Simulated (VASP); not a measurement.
# Y2C (R-3m) in VASP: a series of runs, part 2 of 2

VASP 6.6.1.

### Step 3. Single point, PBEsol (zz strain of -2 %)

INCAR reads:

```
ALGO = Normal
EDIFF = 1E-6
ENCUT = 520
GGA = PS
ISIF = 2
ISMEAR = -1
LASPH = True
LCHARG = False
LREAL = False
LWAVE = False
NBANDS = 20
NELM = 80
PREC = Accurate
SIGMA = 0.05
```

KPOINTS reads:

```
k-points
0
Gamma
  11 11 11
```

POSCAR reads:

```
Y2C
1.0
    1.8124192369      1.0464007343      5.8682400000
   -1.8124192369      1.0464007343      5.8682400000
    0.0000000000     -2.0928014686      5.8682400000
Y C
2 1
Direct
    0.2579300000      0.2579300000      0.2579300000
    0.7420700000      0.7420700000      0.7420700000
    0.0000000000      0.0000000000      0.0000000000
```

Potentials or basis: VASP PAW PBE potentials, release 64 (Y_sv, C).

On the command line:

```sh
cat potpaw_PBE.64/Y_sv/POTCAR potpaw_PBE.64/C/POTCAR > POTCAR
mpirun -np 1 vasp_std > vasp.out
```

OUTCAR:

```text
EDIFF = 1E-6
   ENCUT = 520
   GGA = PS
   ISIF = 2
   ISMEAR = -1
   LASPH = True
   LREAL = False
   NELM = 80
   PREC = Accurate

 ion  position               nearest neighbor table
   1  0.258  0.258  0.258-   3 2.48   3 2.48   3 2.48   2 3.38   2 3.38   2 3.38   2 3.83   2 3.83
                             2 3.83
   2  0.742  0.742  0.742-   3 2.48   3 2.48   3 2.48   1 3.38   1 3.38   1 3.38   1 3.83   1 3.83
                             1 3.83
   3  0.000  0.000  0.000-   2 2.48   1 2.48   2 2.48   2 2.48   1 2.48   1 2.48

  LATTYP: Found a trigonal (rhomboedric) cell.
 ALAT       =     6.2302535008
 COS(alpha) =     0.8307471906

  Lattice vectors:

 A1 = (   1.8124192369,   1.0464007343,   5.8682400000)
 A2 = (  -1.8124192369,   1.0464007343,   5.8682400000)
 A3 = (   0.0000000000,  -2.0928014686,   5.8682400000)

Analysis of symmetry for initial positions (statically):
=====================================================================
 Subroutine PRICEL returns:
 Original cell was already a primitive cell.

 Routine SETGRP: Setting up the symmetry group for a
 trigonal (rhombohedral) supercell.

 Subroutine GETGRP returns: Found 12 space group operations
 (whereof 12 operations were pure point group operations)
 out of a pool of 12 trial point group operations.

The static configuration has the point symmetry D_3d.

Analysis of symmetry for dynamics (positions and initial velocities):
=====================================================================
 Subroutine PRICEL returns:
 Original cell was already a primitive cell.

 Routine SETGRP: Setting up the symmetry group for a
 trigonal (rhombohedral) supercell.

 Subroutine GETGRP returns: Found 12 space group operations
 (whereof 12 operations were pure point group operations)
 out of a pool of 12 trial point group operations.

The dynamic configuration has the point symmetry D_3d.

 Subroutine INISYM returns: Found 12 space group operations
 (whereof 12 operations are pure point group operations),
 and found     1 'primitive' translations

----------------------------------------------------------------------------------------

                                     Primitive cell

  volume of cell :      66.7753

  direct lattice vectors                    reciprocal lattice vectors
     1.812419237  1.046400734  5.868240000     0.275874362  0.159276137  0.056802948
    -1.812419237  1.046400734  5.868240000    -0.275874362  0.159276137  0.056802948
     0.000000000 -2.092801469  5.868240000     0.000000000 -0.318552274  0.056802948

  length of vectors
     6.230253501  6.230253501  6.230253501     0.323577079  0.323577079  0.323577079

  position of ions in fractional coordinates (direct lattice)
     0.257930000  0.257930000  0.257930000
     0.742070000  0.742070000  0.742070000
     0.000000000  0.000000000  0.000000000

  ion indices of the primitive-cell ions
   primitive index   ion index
                 1           1
                 2           2
                 3           3

----------------------------------------------------------------------------------------

 KPOINTS: k-points

Automatic generation of k-mesh.
 Grid dimensions read from file:
 generate k-points for:   11   11   11

 Generating k-lattice:

  Cartesian coordinates                     Fractional coordinates (reciprocal lattice)
     0.025079487  0.014479649  0.005163904     0.090909091  0.000000000  0.000000000
    -0.025079487  0.014479649  0.005163904     0.000000000  0.090909091  0.000000000
     0.000000000 -0.028959298  0.005163904     0.000000000  0.000000000  0.090909091

  Length of vectors
     0.029416098  0.029416098  0.029416098

  Shift w.r.t. Gamma in fractional coordinates (k-lattice)
     0.000000000  0.000000000  0.000000000

 Subroutine IBZKPT returns following result:
 ===========================================

 Found    146 irreducible k-points:

 Following reciprocal coordinates:
            Coordinates               Weight
  0.000000  0.000000  0.000000      1.000000
  0.090909  0.000000 -0.000000      6.000000
  0.181818  0.000000 -0.000000      6.000000
  0.272727 -0.000000 -0.000000      6.000000
  0.363636  0.000000 -0.000000      6.000000
  0.454545  0.000000 -0.000000      6.000000
[... 16 lines left out ...]
 -0.272727  0.181818  0.000000     12.000000
 -0.181818  0.181818  0.000000      6.000000
 [... further k-points ...]
   k-points           NKPTS =    146   k-points in BZ     NKDIM =    146   number of bands    NBANDS=     20
   number of dos      NEDOS =    301   number of ions     NIONS =      3
   total plane-waves  NPLWV = 110592
   dimension x,y,z NGX =    48 NGY =   48 NGZ =   48
   dimension x,y,z NGXF=    96 NGYF=   96 NGZF=   96
   ions per type =               2   1
   NGX,Y,Z   is equivalent  to a cutoff of  12.81, 12.81, 12.81 a.u.
   NGXF,Y,Z  is equivalent  to a cutoff of  25.62, 25.62, 25.62 a.u.
 SYSTEM =  unknown system
   PREC   = accura    normal or accurate (medium, high low for compatibility)
   ISTART =      0    job   : 0-new  1-cont  2-samecut
   ICHARG =      2    charge: 1-file 2-atom 10-const
   ISPIN  =      1    spin polarized calculation?
   LNONCOLLINEAR =      F non collinear calculations
   LSORBIT =      F    spin-orbit coupling
   LASPH  =      T    aspherical Exc in radial PAW
   ENCUT  =  520.0 eV  38.22 Ry    6.18 a.u.  11.58 11.58 11.58*2*pi/ulx,y,z
   NELM   =     80;   NELMIN=  2; NELMDL= -5     # of ELM steps
   EDIFF  = 0.1E-05   stopping-criterion for ELM
   LREAL  =      F    real-space projection
   EDIFFG = 0.1E-04   stopping-criterion for IOM
   NSW    =      0    number of steps for IOM
   IBRION =     -1    ionic relax: 0-MD 1-quasi-New 2-CG
   NFREE  =      0    steps in history (QN), initial steepest desc. (CG)
   ISIF   =      2    stress and relaxation
   ISYM   =      2    0-nonsym 1-usesym 2-fastsym
   POTIM  = 0.5000    time-step for ionic-motion
   TEBEG  =    0.0;   TEEND  =   0.0 temperature during run
   PSTRESS=    0.0 pullay stress
   NELECT =      26.0000    total number of electrons
   NUPDOWN=      -1.0000    fix difference up-down
   EMIN   =  10.00;   EMAX   =-10.00  energy-range for DOS
   EFERMI =   0.00;   METHOD = LEGACY
   ISMEAR =    -1;   SIGMA  =   0.05  broadening in eV -4-tet -1-fermi 0-gaus
   EFERMI_NEDOS =   21; number of points for ismear=-14 and -15
   IALGO  =     38    algorithm
   IMIX   =      4    mixing-type and parameters
     AMIX     =   0.40;   BMIX     =  1.00
     AMIX_MAG =   1.60;   BMIX_MAG =  1.00
  volume/ion in A,a.u.               =      22.26       150.21
  Fermi-wavevector in a.u.,A,eV,Ry     =   1.195439  2.259052 19.443731  1.429074
  Thomas-Fermi vector in A             =   2.331404
   LORBIT       =      0    0 simple, 1 ext, 2 COOP (PROOUT), +10 PAW based schemes
   GGA     = PS    functional components
   LHFCALC =     F    Hartree Fock is set to
   AEXX    =    0.0000 exact exchange contribution
   IVDW    =     0    specifies the selected vdW correction
   LEPSILON=     F    determine dielectric tensor
   LRPA    =     F    only Hartree local field effects (RPA)
 non-spin polarized calculation
  energy-cutoff  :      520.00
  volume of cell :       66.78
 maximum number of plane-waves:      1813
   NGX = 23   NGY = 23   NGZ = 23

 number of electron      26.0000000 magnetization

 Free energy of the ion-electron system (eV)
  ---------------------------------------------------
  ext. energy  EPLUGINS =         0.00000000
  ---------------------------------------------------
  free energy    TOTEN  =       -24.24055000 eV

  energy without entropy =      -24.21321423  energy(sigma->0) =      -24.22688212

 E-fermi :   3.2757     XC(G=0): -10.0737

 val. band max:        3.2753972364   @ k =  -0.3636  -0.4545   0.0909
 cond. band min:       3.2774946466   @ k =  -0.4545   0.2727  -0.0000
 fundamental gap:      0.0020974102
 Fermi energy:         3.2757104994

 k-point     1 :       0.0000    0.0000    0.0000
  band No.  band energies     occupation
      1     -38.5569      2.00000
      2     -38.4704      2.00000
      3     -18.9835      2.00000
      4     -18.4148      2.00000
      5     -18.4148      2.00000
      6     -18.3271      2.00000
[... 12 lines left out ...]
     19       7.5630      0.00000
[... 513 lines left out ...]
      4     -18.6905      2.00000
      5     -18.6519      2.00000
      6     -18.4848      2.00000
[... 12 lines left out ...]
     19       8.1913      0.00000
     20       9.1244      0.00000

 [... further k-points ...]

------------------------ aborting loop because EDIFF is reached ----------------------------------------

  FORCE on cell =-STRESS in cart. coord.  units (eV):
  Direction    XX          YY          ZZ          XY          YZ          ZX
  --------------------------------------------------------------------------------------
  -------------------------------------------------------------------------------------
  Total       -1.1898166     -1.1898166      0.8179974      0.0000000     -0.0000000      0.0000000
  in kB      -28.5479415    -28.5479415     19.6266742      0.0000000     -0.0000000      0.0000000
  external PRESSURE =     -12.4897363 kB  Pullay stress =       0.0000000 kB

 VOLUME and BASIS-vectors are now :
 -----------------------------------------------------------------------------
  energy-cutoff  :      520.00
  volume of cell :       66.78
      direct lattice vectors                 reciprocal lattice vectors
     1.812419237  1.046400734  5.868240000     0.275874362  0.159276137  0.056802948
    -1.812419237  1.046400734  5.868240000    -0.275874362  0.159276137  0.056802948
     0.000000000 -2.092801469  5.868240000     0.000000000 -0.318552274  0.056802948

 POSITION                                       TOTAL-FORCE (eV/Angst)
 -----------------------------------------------------------------------------------
      0.00000      0.00000      4.54079         0.000000     -0.000000      0.249731
      0.00000      0.00000     13.06393         0.000000     -0.000000     -0.249731
      0.00000      0.00000      0.00000         0.000000      0.000000      0.000000
 -----------------------------------------------------------------------------------
    total drift:                                0.000000      0.000000     -0.000000

  FREE ENERGIE OF THE ION-ELECTRON SYSTEM (eV)
  ---------------------------------------------------
  free  energy   TOTEN  =       -24.2405500036 eV

  energy  without entropy=      -24.2132142274  energy(sigma->0) =      -24.22688212
```

OSZICAR:

```text
N       E                     dE             d eps       ncg     rms          rms(c)
DAV:   1     0.106463781727E+03    0.10646E+03   -0.13295E+04  5848   0.126E+03
DAV:   2    -0.195620779890E+02   -0.12603E+03   -0.12258E+03  7336   0.277E+02
DAV:   3    -0.293350132183E+02   -0.97729E+01   -0.96543E+01  9644   0.526E+01
DAV:   4    -0.297474095662E+02   -0.41240E+00   -0.41092E+00  7992   0.991E+00
DAV:   5    -0.297562572643E+02   -0.88477E-02   -0.88458E-02  8324   0.135E+00    0.421E+01
DAV:   6    -0.244379963465E+02    0.53183E+01   -0.41627E+01  6560   0.233E+01    0.358E+01
DAV:   7    -0.242600687696E+02    0.17793E+00   -0.28435E+00  7048   0.735E+00    0.225E+01
DAV:   8    -0.242502688117E+02    0.98000E-02   -0.36266E-01  8068   0.359E+00    0.394E+00
DAV:   9    -0.242413467318E+02    0.89221E-02   -0.90160E-02  7520   0.141E+00    0.117E+00
DAV:  10    -0.242405672703E+02    0.77946E-03   -0.58272E-03  7472   0.452E-01    0.381E-01
DAV:  11    -0.242405528047E+02    0.14466E-04   -0.65238E-04  8580   0.168E-01    0.956E-02
DAV:  12    -0.242405495392E+02    0.32655E-05   -0.10836E-04  8924   0.623E-02    0.116E-02
DAV:  13    -0.242405500036E+02   -0.46444E-06   -0.26296E-06  6260   0.991E-03
   1 F= -.24240550E+02 E0= -.24226882E+02  d E =-.273358E-01
```

Wall time 5.6 min (1 thread of Intel Xeon Platinum 8488C (Sapphire Rapids), shared host); peak memory 0.46 GiB.

What came out:

```
Free energy            : -24.2406 eV
Pressure               : -1.2 GPa
Largest force          : 0.250 eV/Å
Band gap on the k mesh : zero (bands 13 and 14 overlap by 0.28 eV)
```

Forces in eV/Å, atoms in the order of the input:
```
Y    0.000  0.000  0.250
Y    0.000  0.000 -0.250
C    0.000  0.000  0.000
```

Caveat: the cell differs from its parent crystal (zz strain of -2 %); the PAW data sets were made with another functional, which shifts forces and pressure a little.

### Step 4. Single point, PBEsol (zz strain of -1 %)

INCAR reads:

```
SYSTEM = Y2C
  PREC = Accurate
  ENCUT = 520
  EDIFF = 1E-7
  ISMEAR = -1
  SIGMA = 0.05
  LREAL = .FALSE.
  LASPH = .TRUE.
  NELM = 100
  ALGO = Normal
  ISIF = 2
  LWAVE = .FALSE.
  LCHARG = .TRUE.
  GGA = PS
  LELF = .TRUE.
  LVHAR = .TRUE.
  NBANDS = 20
```

KPOINTS reads:

```
Automatic mesh
0
G
  11 11 11
  0 0 0
```

POSCAR reads:

```
Y2C
1.0
    1.8124192369      1.0464007343      5.9281200000
   -1.8124192369      1.0464007343      5.9281200000
    0.0000000000     -2.0928014686      5.9281200000
Y C
2 1
Direct
    0.2579300000      0.2579300000      0.2579300000
    0.7420700000      0.7420700000      0.7420700000
    0.0000000000      0.0000000000      0.0000000000
```

On the command line:

```sh
cat potpaw_PBE.64/Y_sv/POTCAR potpaw_PBE.64/C/POTCAR > POTCAR
mpirun -np 1 vasp_std > vasp.out
```

Run time: 6.4 min. Hardware: 1 thread of Intel Xeon Platinum 8488C (Sapphire Rapids), shared host; peak memory 0.46 GiB.

The run converged. Its results:

```yaml
Free_energy: -24.2453 eV
Pressure: -2.1 GPa
Largest_force: 0.398 eV/Å
Band_gap_on_the_k_mesh: zero (bands 13 and 14 overlap by 0.29 eV)
```

Forces in eV/Å, atoms in the order of the input:
```
Y    0.000  0.000  0.398
Y    0.000  0.000 -0.398
C    0.000  0.000  0.000
```

Stress tensor (GPa, compression positive):
```
-3.26  0.00  0.00
 0.00 -3.26  0.00
 0.00  0.00  0.21
```

Levels at points of the mesh, in eV from the Fermi level:
```csv
k point,band 11,band 12,band 13,band 14,band 15,band 16
"(0.00, 0.00, 0.00)",-1.84,-1.29,-1.29,2.10,2.10,2.38
```

Caveat: the cell differs from its parent crystal (zz strain of -1 %); the PAW data sets were made with another functional, which shifts forces and pressure a little.

### Step 5. The runs side by side

```csv
cell,gap on the mesh (eV),pressure (GPa),largest force (eV/Å)
"a = 6.257 Å, angles 33.2°, 3 atoms",none,0.4,0.24
"a = 6.230 Å, angles 33.8°, 3 atoms",none,-1.2,0.25
"a = 6.287 Å, angles 33.5°, 3 atoms",none,-2.1,0.40
```

Alike in all rows: task single point; level PBEsol; potentials or basis VASP PAW PBE potentials, release 64 (Y_sv, C); no spin polarisation; k mesh 11 × 11 × 11; cutoff (eV) 520; smearing fermi-dirac 0.05 eV.

Caveats: the PAW data sets were made with another functional, which shifts forces and pressure a little.

Total energies depend on the potentials used, so only differences within one code and one set of settings carry meaning.
